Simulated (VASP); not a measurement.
# Gap, carriers and strain in KI (Pm-3m), part 2 of 6

The runs below take KI at its given cell and follow the band edges through several levels. The start is a computed cell from the Materials Project.

VASP 6.6.1, plane waves and PAW; the level of theory is named at each step.

So far, least gap on mesh and path (eV): step 3 (bands on a dense mesh) 3.00.

**5. Bands with spin-orbit coupling**

This step: LDA, spin-orbit coupling; plane waves and PAW (K_sv, I) (VASP 6.6.1).

Spin-orbit coupling can split and shift the band edges, more so for heavy elements, so the bands are solved again with spinors.

The input, INCAR:

```
SYSTEM = KI
PREC = Accurate
ENCUT = 400
EDIFF = 1E-06
NELM = 100
ISMEAR = 0
SIGMA = 0.02
LREAL = .FALSE.
ALGO = Normal
GGA = CA
LNONCOLLINEAR = .TRUE.
MAGMOM = 0 0 0 0 0 0
NBANDS = 28
GGA_COMPAT = .FALSE.
LASPH = .TRUE.
LSORBIT = .TRUE.
LORBIT = 11
LWAVE = .FALSE.
LCHARG = .FALSE.
KPAR = 4
ISIF = 2
```

The input, POSCAR:

```
KI
1.0
    4.2911970000      0.0000000000      0.0000000000
    0.0000000000      4.2911970000      0.0000000000
    0.0000000000      0.0000000000      4.2911970000
K I
1 1
Direct
    0.0000000000      0.0000000000      0.0000000000
    0.5000000000      0.5000000000      0.5000000000
```

The input, KPOINTS:

```
Automatic mesh
0
Gamma
6 6 6
0 0 0
```

The input, KPOINTS_OPT:

```
Line mode
16
Line-mode
Reciprocal
  0.00000000   0.00000000   0.00000000 GAMMA
  0.00000000   0.50000000   0.00000000 X

  0.00000000   0.50000000   0.00000000 X
  0.50000000   0.50000000   0.00000000 M

  0.50000000   0.50000000   0.00000000 M
  0.00000000   0.00000000   0.00000000 GAMMA

  0.00000000   0.00000000   0.00000000 GAMMA
  0.50000000   0.50000000   0.50000000 R

  0.50000000   0.50000000   0.50000000 R
  0.00000000   0.50000000   0.00000000 X

  0.50000000   0.50000000   0.00000000 M
  0.50000000   0.50000000   0.50000000 R
```

Potentials, in the order of the species: K_sv and I (LDA family, release 64).

On the command line:

```sh
mpirun -np 4 vasp_ncl
```

The program printed:

```text
[... set-up lines as in an earlier step ...]
 entering main loop
       N       E                     dE             d eps       ncg     rms          rms(c)
DAV:   1     0.889828494534E+02    0.88983E+02   -0.56453E+03  1120   0.803E+02
DAV:   2     0.111621688265E+01   -0.87867E+02   -0.83562E+02  1352   0.235E+02
DAV:   3    -0.607415286595E+01   -0.71904E+01   -0.71528E+01  1832   0.561E+01
DAV:   4    -0.630203137054E+01   -0.22788E+00   -0.22720E+00  1632   0.965E+00
DAV:   5    -0.630722454587E+01   -0.51932E-02   -0.51923E-02  1644   0.124E+00    0.436E+00
DAV:   6    -0.621195845933E+01    0.95266E-01   -0.60719E-02  1428   0.209E+00    0.289E+00
DAV:   7    -0.618931804831E+01    0.22640E-01   -0.45150E-02  1488   0.126E+00    0.197E+00
DAV:   8    -0.618690566318E+01    0.24124E-02   -0.13251E-02  1612   0.734E-01    0.494E-01
DAV:   9    -0.618631858026E+01    0.58708E-03   -0.60009E-03  1428   0.476E-01    0.109E-01
DAV:  10    -0.618631514293E+01    0.34373E-05   -0.22516E-04  1568   0.970E-02    0.630E-02
DAV:  11    -0.618632525683E+01   -0.10114E-04   -0.30612E-05  1608   0.283E-02    0.317E-02
DAV:  12    -0.618632821758E+01   -0.29608E-05   -0.16140E-05  1480   0.273E-02    0.594E-03
DAV:  13    -0.618632836203E+01   -0.14445E-06   -0.27321E-07  1200   0.392E-03
   1 F= -.61863284E+01 E0= -.61863284E+01  d E =-.440067E-16  mag=     0.0000     0.0000     0.0000
 Start KPOINTS_OPT (optional k-point list driver)
k-point batch [1-20\96]
       N       E                     dE             ncg
DAV:   1    -0.995407491693E+03   -0.38538E+04     1120
DAV:   2    -0.284879117254E+04   -0.18534E+04     1344
DAV:   3    -0.299818878984E+04   -0.14940E+03     1836
DAV:   4    -0.300384778884E+04   -0.56590E+01     1632
DAV:   5    -0.300397290984E+04   -0.12512E+00     1680
DAV:   6    -0.300397524590E+04   -0.23361E-02     1600
DAV:   7    -0.300397529837E+04   -0.52465E-04     1744
DAV:   8    -0.300397530003E+04   -0.16614E-05     1508
DAV:   9    -0.300397530008E+04   -0.56665E-07     1204
[...]
k-point batch [81-96\96]
       N       E                     dE             ncg
DAV:   1     0.139819924949E+03   -0.84118E+04      896
DAV:   2    -0.114138852847E+04   -0.12812E+04     1108
DAV:   3    -0.124386039947E+04   -0.10247E+03     1440
DAV:   4    -0.124633234157E+04   -0.24719E+01     1280
DAV:   5    -0.124639004865E+04   -0.57707E-01     1400
DAV:   6    -0.124639128284E+04   -0.12342E-02     1324
DAV:   7    -0.124639132665E+04   -0.43805E-04     1456
DAV:   8    -0.124639132813E+04   -0.14764E-05     1104
DAV:   9    -0.124639132822E+04   -0.92248E-07      884
```

Wall time 38 s (4 MPI ranks of Intel Xeon Platinum 8488C (Sapphire Rapids), shared host); peak memory 0.97 GiB; 2.5 min of CPU time.

OUTCAR, selected parts (step 5):

```text
   k-points           NKPTS =     20   k-points in BZ     NKDIM =     20   number of bands    NBANDS=     28

   NELECT =      16.0000    total number of electrons

 E-fermi :   0.8476

 k-point     1 :       0.0000    0.0000    0.0000
  band No.  band energies     occupation
    ...
     12      -0.3913      1.00000
     13       0.6275      1.00000
     14       0.6275      1.00000
     15       0.6275      1.00000
     16       0.6275      1.00000
     17       3.6735      0.00000
     18       3.6735      0.00000
     19       5.2215      0.00000
     20       5.2215      0.00000
     21       5.2215      0.00000
    ...

  Total       -0.8128869     -0.8128869     -0.8128869      0.0000000      0.0000000      0.0000000
  in kB      -16.4818260    -16.4818260    -16.4818260      0.0000000      0.0000000      0.0000000
  external PRESSURE =     -16.4818260 kB  Pullay stress =       0.0000000 kB

  FREE ENERGIE OF THE ION-ELECTRON SYSTEM (eV)
  ---------------------------------------------------
  free  energy   TOTEN  =        -6.1863283620 eV

  energy  without entropy=       -6.1863283620  energy(sigma->0) =       -6.18632836

 Spin-Orbit-Coupling matrix elements
 Ion:    1  E_soc:     -0.0088853
 Ion:    2  E_soc:     -0.2652721

 magnetization (x)
# of ion       s       p       d       tot
------------------------------------------
    1        0.000  -0.000   0.000   0.000
    2        0.000   0.000   0.000   0.000
--------------------------------------------------
tot          0.000  -0.000   0.000   0.000

 magnetization (y)
# of ion       s       p       d       tot
------------------------------------------
    1        0.000  -0.000  -0.000   0.000
    2        0.000   0.000  -0.000  -0.000
--------------------------------------------------
tot          0.000  -0.000  -0.000   0.000

 magnetization (z)
# of ion       s       p       d       tot
------------------------------------------
    1        0.000   0.000   0.000   0.000
    2       -0.000   0.000  -0.000  -0.000
--------------------------------------------------
tot         -0.000   0.000   0.000  -0.000

[... 8 parts as in an earlier step ...]

[... 9 further parts left out ...]
```

Numbers from this step:

```yaml
scf_cycles: 13
bands: 28
free_energy_toten: -6.186 eV
fermi_energy: 0.8476 eV
pressure: -1.648 GPa
least_gap_on_mesh_and_path: 2.933 eV
least_direct_gap_on_mesh_and_path: 3.046 eV
```

The spin moment in the PAW sphere vanishes on all atoms.

On-site spin-orbit energy by atom:

```tsv
atom	on-site spin-orbit energy (eV)
K1	-0.009
I2	-0.265
```

The electronic bands at the labelled points (eV, zero at the valence-band top; v1 is the highest filled band, c1 the lowest empty one):

```tsv
point	v4	v3	v2	v1	c1	c2	c3	c4
Γ	-0.11	-0.11	-0.11	-0.11	2.93	2.93	4.48	4.48
0.53 of the way	-0.62	-0.62	-0.07	-0.07	4.11	4.11	4.98	4.98
X	-0.66	-0.66	-0.04	-0.04	5.15	5.15	5.86	5.86
0.47 of the way	-1.14	-1.14	-0.14	-0.14	4.78	4.78	5.47	5.47
M	-1.58	-1.58	0.00	0.00	3.59	3.59	5.42	5.42
0.47 of the way	-1.20	-1.20	-0.20	-0.20	4.77	4.77	5.17	5.17
Γ	-0.11	-0.11	-0.11	-0.11	2.93	2.93	4.48	4.48
0.53 of the way	-1.12	-1.12	-1.01	-1.01	5.42	5.42	5.83	5.83
R	-1.52	-1.52	-1.52	-1.52	5.33	5.33	5.35	5.35
0.53 of the way	-1.20	-1.20	-0.76	-0.76	4.97	4.97	5.48	5.48
X	-0.66	-0.66	-0.04	-0.04	5.15	5.15	5.86	5.86
jump to M	-1.58	-1.58	0.00	0.00	3.59	3.59	5.42	5.42
0.53 of the way	-1.54	-1.54	-1.00	-1.00	4.37	4.37	5.78	5.78
R	-1.52	-1.52	-1.52	-1.52	5.33	5.33	5.35	5.35
```

Of the projections kept (K, I), the largest for each band there; the rest of the weight can lie on other orbitals:

```tsv
point	v4	v3	v2	v1	c1	c2	c3	c4
Γ	I 0.98	I 0.98	I 0.98	I 0.98	I 0.60	I 0.60	K 0.76	K 0.76
X	I 0.99	I 0.99	I 0.98	I 0.98	I 0.58	I 0.58	K 1.00	K 1.00
M	I 0.95	I 0.95	I 1.00	I 1.00	K 0.73	K 0.73	K 0.64	K 0.64
Γ	I 0.98	I 0.98	I 0.98	I 0.98	I 0.60	I 0.60	K 0.76	K 0.76
R	I 0.97	I 0.97	I 0.97	I 0.97	K 0.60	K 0.60	K 0.57	K 0.57
X	I 0.99	I 0.99	I 0.98	I 0.98	I 0.58	I 0.58	K 1.00	K 1.00
```

**6. Effective masses with spin-orbit coupling**

The masses are taken again with the coupling, at the edges of the step before.

Changes to INCAR since step 5:

```diff
@@ -3,3 +3,3 @@
 ENCUT = 400
-EDIFF = 1E-06
+EDIFF = 1E-08
 NELM = 100
@@ -20,2 +20 @@
 KPAR = 4
-ISIF = 2
```

POSCAR is that of step 5.

KPOINTS is that of step 5.

The input, KPOINTS_OPT:

```
points round the band edges
26
Reciprocal
  0.5000000000   0.5000000000   0.0000000000 1
  0.0000000000   0.0000000000   0.0000000000 1
  0.4945362783   0.5000000000   0.0000000000 1
  0.5054637217   0.5000000000   0.0000000000 1
  0.5000000000   0.4945362783   0.0000000000 1
  0.5000000000   0.5054637217   0.0000000000 1
  0.5000000000   0.5000000000  -0.0054637217 1
  0.5000000000   0.5000000000   0.0054637217 1
  0.4795110436   0.5000000000   0.0000000000 1
  0.5204889564   0.5000000000   0.0000000000 1
  0.5000000000   0.4795110436   0.0000000000 1
  0.5000000000   0.5204889564   0.0000000000 1
  0.5000000000   0.5000000000  -0.0204889564 1
  0.5000000000   0.5000000000   0.0204889564 1
 -0.0054637217   0.0000000000   0.0000000000 1
  0.0054637217   0.0000000000   0.0000000000 1
  0.0000000000  -0.0054637217   0.0000000000 1
  0.0000000000   0.0054637217   0.0000000000 1
  0.0000000000   0.0000000000  -0.0054637217 1
  0.0000000000   0.0000000000   0.0054637217 1
 -0.0204889564   0.0000000000   0.0000000000 1
  0.0204889564   0.0000000000   0.0000000000 1
  0.0000000000  -0.0204889564   0.0000000000 1
  0.0000000000   0.0204889564   0.0000000000 1
  0.0000000000   0.0000000000  -0.0204889564 1
  0.0000000000   0.0000000000   0.0204889564 1
```

On the command line:

```sh
mpirun -np 4 vasp_ncl
```

The program printed:

```text
[... set-up lines as in an earlier step ...]
 entering main loop
       N       E                     dE             d eps       ncg     rms          rms(c)
[... 10 cycles as in an earlier step ...]
DAV:  11    -0.618632525793E+01   -0.10115E-04   -0.30623E-05  1640   0.283E-02    0.317E-02
DAV:  12    -0.618632821735E+01   -0.29594E-05   -0.16126E-05  1480   0.273E-02    0.594E-03
DAV:  13    -0.618632836690E+01   -0.14955E-06   -0.32109E-07  1596   0.391E-03    0.467E-03
DAV:  14    -0.618632836347E+01    0.34247E-08   -0.49080E-08  1648   0.147E-03
   1 F= -.61863284E+01 E0= -.61863284E+01  d E =-.469793E-16  mag=     0.0000    -0.0000     0.0000
 Start KPOINTS_OPT (optional k-point list driver)
k-point batch [1-20\26]
       N       E                     dE             ncg
DAV:   1    -0.114119125840E+04   -0.67622E+04     1120
DAV:   2    -0.287718647292E+04   -0.17360E+04     1384
DAV:   3    -0.301335021429E+04   -0.13616E+03     1840
DAV:   4    -0.301680537246E+04   -0.34552E+01     1560
DAV:   5    -0.301690229685E+04   -0.96924E-01     1752
DAV:   6    -0.301690401265E+04   -0.17158E-02     1624
DAV:   7    -0.301690405851E+04   -0.45861E-04     1776
DAV:   8    -0.301690405966E+04   -0.11444E-05     1588
DAV:   9    -0.301690405970E+04   -0.38473E-07     1620
DAV:  10    -0.301690405970E+04   -0.19968E-08     1056
k-point batch [21-26\26]
       N       E                     dE             ncg
DAV:   1     0.319859328145E+04   -0.29848E+03      336
DAV:   2     0.263301954482E+04   -0.56557E+03      424
DAV:   3     0.259201582455E+04   -0.41004E+02      544
DAV:   4     0.259083887811E+04   -0.11769E+01      472
DAV:   5     0.259079518427E+04   -0.43694E-01      500
DAV:   6     0.259079442046E+04   -0.76381E-03      500
DAV:   7     0.259079440110E+04   -0.19357E-04      528
DAV:   8     0.259079440062E+04   -0.47607E-06      476
DAV:   9     0.259079440061E+04   -0.17462E-07      496
DAV:  10     0.259079440060E+04   -0.69122E-09      340
```

Wall time 25 s (4 MPI ranks); peak memory 1 GiB.

Parts of OUTCAR (step 6):

```text
   NELECT =      16.0000    total number of electrons

 E-fermi :   0.8475

 k-point     1 :       0.0000    0.0000    0.0000
  band No.  band energies     occupation
    ...
     12      -0.3912      1.00000
     13       0.6276      1.00000
     14       0.6276      1.00000
     15       0.6276      1.00000
     16       0.6276      1.00000
     17       3.6736      0.00000
     18       3.6736      0.00000
     19       5.2215      0.00000
     20       5.2215      0.00000
     21       5.2215      0.00000
    ...

  Total       -0.8122392     -0.8122392     -0.8122392      0.0000000      0.0000000     -0.0000000
  in kB      -16.4686946    -16.4686946    -16.4686946      0.0000000      0.0000000     -0.0000000
  external PRESSURE =     -16.4686946 kB  Pullay stress =       0.0000000 kB

  FREE ENERGIE OF THE ION-ELECTRON SYSTEM (eV)
  ---------------------------------------------------
  free  energy   TOTEN  =        -6.1863283635 eV

  energy  without entropy=       -6.1863283635  energy(sigma->0) =       -6.18632836

 Spin-Orbit-Coupling matrix elements
 Ion:    1  E_soc:     -0.0088853
 Ion:    2  E_soc:     -0.2652734

 magnetization (x)
# of ion       s       p       d       tot
------------------------------------------
    1        0.000   0.000  -0.000   0.000
    2        0.000   0.000   0.000   0.000
--------------------------------------------------
tot          0.000   0.000  -0.000   0.000

 magnetization (y)
# of ion       s       p       d       tot
------------------------------------------
    1        0.000   0.000   0.000   0.000
    2        0.000   0.000  -0.000  -0.000
--------------------------------------------------
tot          0.000   0.000  -0.000   0.000

 magnetization (z)
# of ion       s       p       d       tot
------------------------------------------
    1       -0.000   0.000   0.000  -0.000
    2        0.000   0.000   0.000   0.000
--------------------------------------------------
tot         -0.000   0.000   0.000  -0.000

[... 10 parts as in an earlier step ...]

[... 8 further parts left out ...]
```

This step gave:

```
SCF cycles   : 14
Fermi energy : 0.8475 eV
pressure     : -1.647 GPa
```

The spin moment in the PAW sphere vanishes on all atoms.

On-site spin-orbit energy by atom:

```tsv
atom	on-site spin-orbit energy (eV)
K1	-0.009
I2	-0.265
```

Central differences; holes have negative curvature. Effective masses along the Cartesian axes:

```tsv
edge	band from the gap	direction	step (Å⁻¹)	mass (electron masses)
VBM	-1	x	0.008	-2.584
VBM	-2	x	0.008	-2.584
VBM	-1	y	0.008	-2.584
VBM	-2	y	0.008	-2.584
VBM	-1	z	0.008	-0.3501
VBM	-2	z	0.008	-0.3501
VBM	-1	x	0.03	-2.577
VBM	-2	x	0.03	-2.577
VBM	-1	y	0.03	-2.577
VBM	-2	y	0.03	-2.577
VBM	-1	z	0.03	-0.3511
VBM	-2	z	0.03	-0.3511
CBM	1	x	0.008	0.2816
CBM	2	x	0.008	0.2816
CBM	1	y	0.008	0.2816
CBM	2	y	0.008	0.2816
CBM	1	z	0.008	0.2816
CBM	2	z	0.008	0.2816
CBM	1	x	0.03	0.2735
CBM	2	x	0.03	0.2735
CBM	1	y	0.03	0.2735
CBM	2	y	0.03	0.2735
CBM	1	z	0.03	0.2735
CBM	2	z	0.03	0.2735
```

(Part 2 of 6 ends here.)

[Lines on the potential files, build, host, timing and source positions are cut from VASP's logs without a mark.]

[Logs are printed without paths, hosts, clocks, repeated set-up lines and the standing remarks that a program may print on its own settings, such as how far it seeks lower states.]

[Hosts, paths, dates, database ids (printed as entryN), source tags and the programs' standing remarks are cut or masked in the printed files.]

[In band tables of VASP the shares of atoms and orbitals are scaled to a sum of 1 inside the atoms' spheres.]

[Gaps and slopes under strain along one axis are those of the sampled path and mesh points; where strain splits equal valleys, another of them can be the edge.]
